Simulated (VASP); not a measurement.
Ba2CuHgO4, 8 atoms in the cell. The typed cell holds 8 atoms: a = 3.934 Å, b = 3.934 Å, c = 9.828 Å, α = 90.00°, β = 90.00°, γ = 90.00°. The cell comes from a database or a generator and needn't be the stable form of this composition. The cell isn't the ideal one: atoms moved at random, drawn with an rms of 0.05 Å.

| Quantity | Value |
| --- | --- |
| Program | VASP 6.6.1 |
| Task | single point |
| Functional | PBE |
| Potentials or basis | VASP PAW PBE potentials, release 64 (Hg, Ba_sv, Cu, O) |
| Cutoff | 520 eV |
| k mesh | 7 × 7 × 3 |
| Occupations | fermi-dirac, width 0.05 eV |
| Spin | no spin polarisation |
| Further INCAR settings | ALGO = Normal; EDIFF = 1e-07; NBANDS = 44 |

Potentials or basis: VASP PAW PBE potentials, release 64 (Hg, Ba_sv, Cu, O).

Launch:

```bash
$ cat potpaw_PBE.64/Hg/POTCAR potpaw_PBE.64/Ba_sv/POTCAR potpaw_PBE.64/Cu/POTCAR potpaw_PBE.64/O/POTCAR > POTCAR
$ mpirun -np 1 vasp_std > vasp.out
```

Hardware: 1 thread of Intel(R) Xeon(R) 6975P-C (Granite Rapids) (shared host).

Task: How long does it take, and how much memory?

Result: Wall time 5.9 min on 1 thread of Intel(R) Xeon(R) 6975P-C (Granite Rapids), on a shared host, peak memory 0.59 GiB. Counts: scf iterations 20, k points 74.
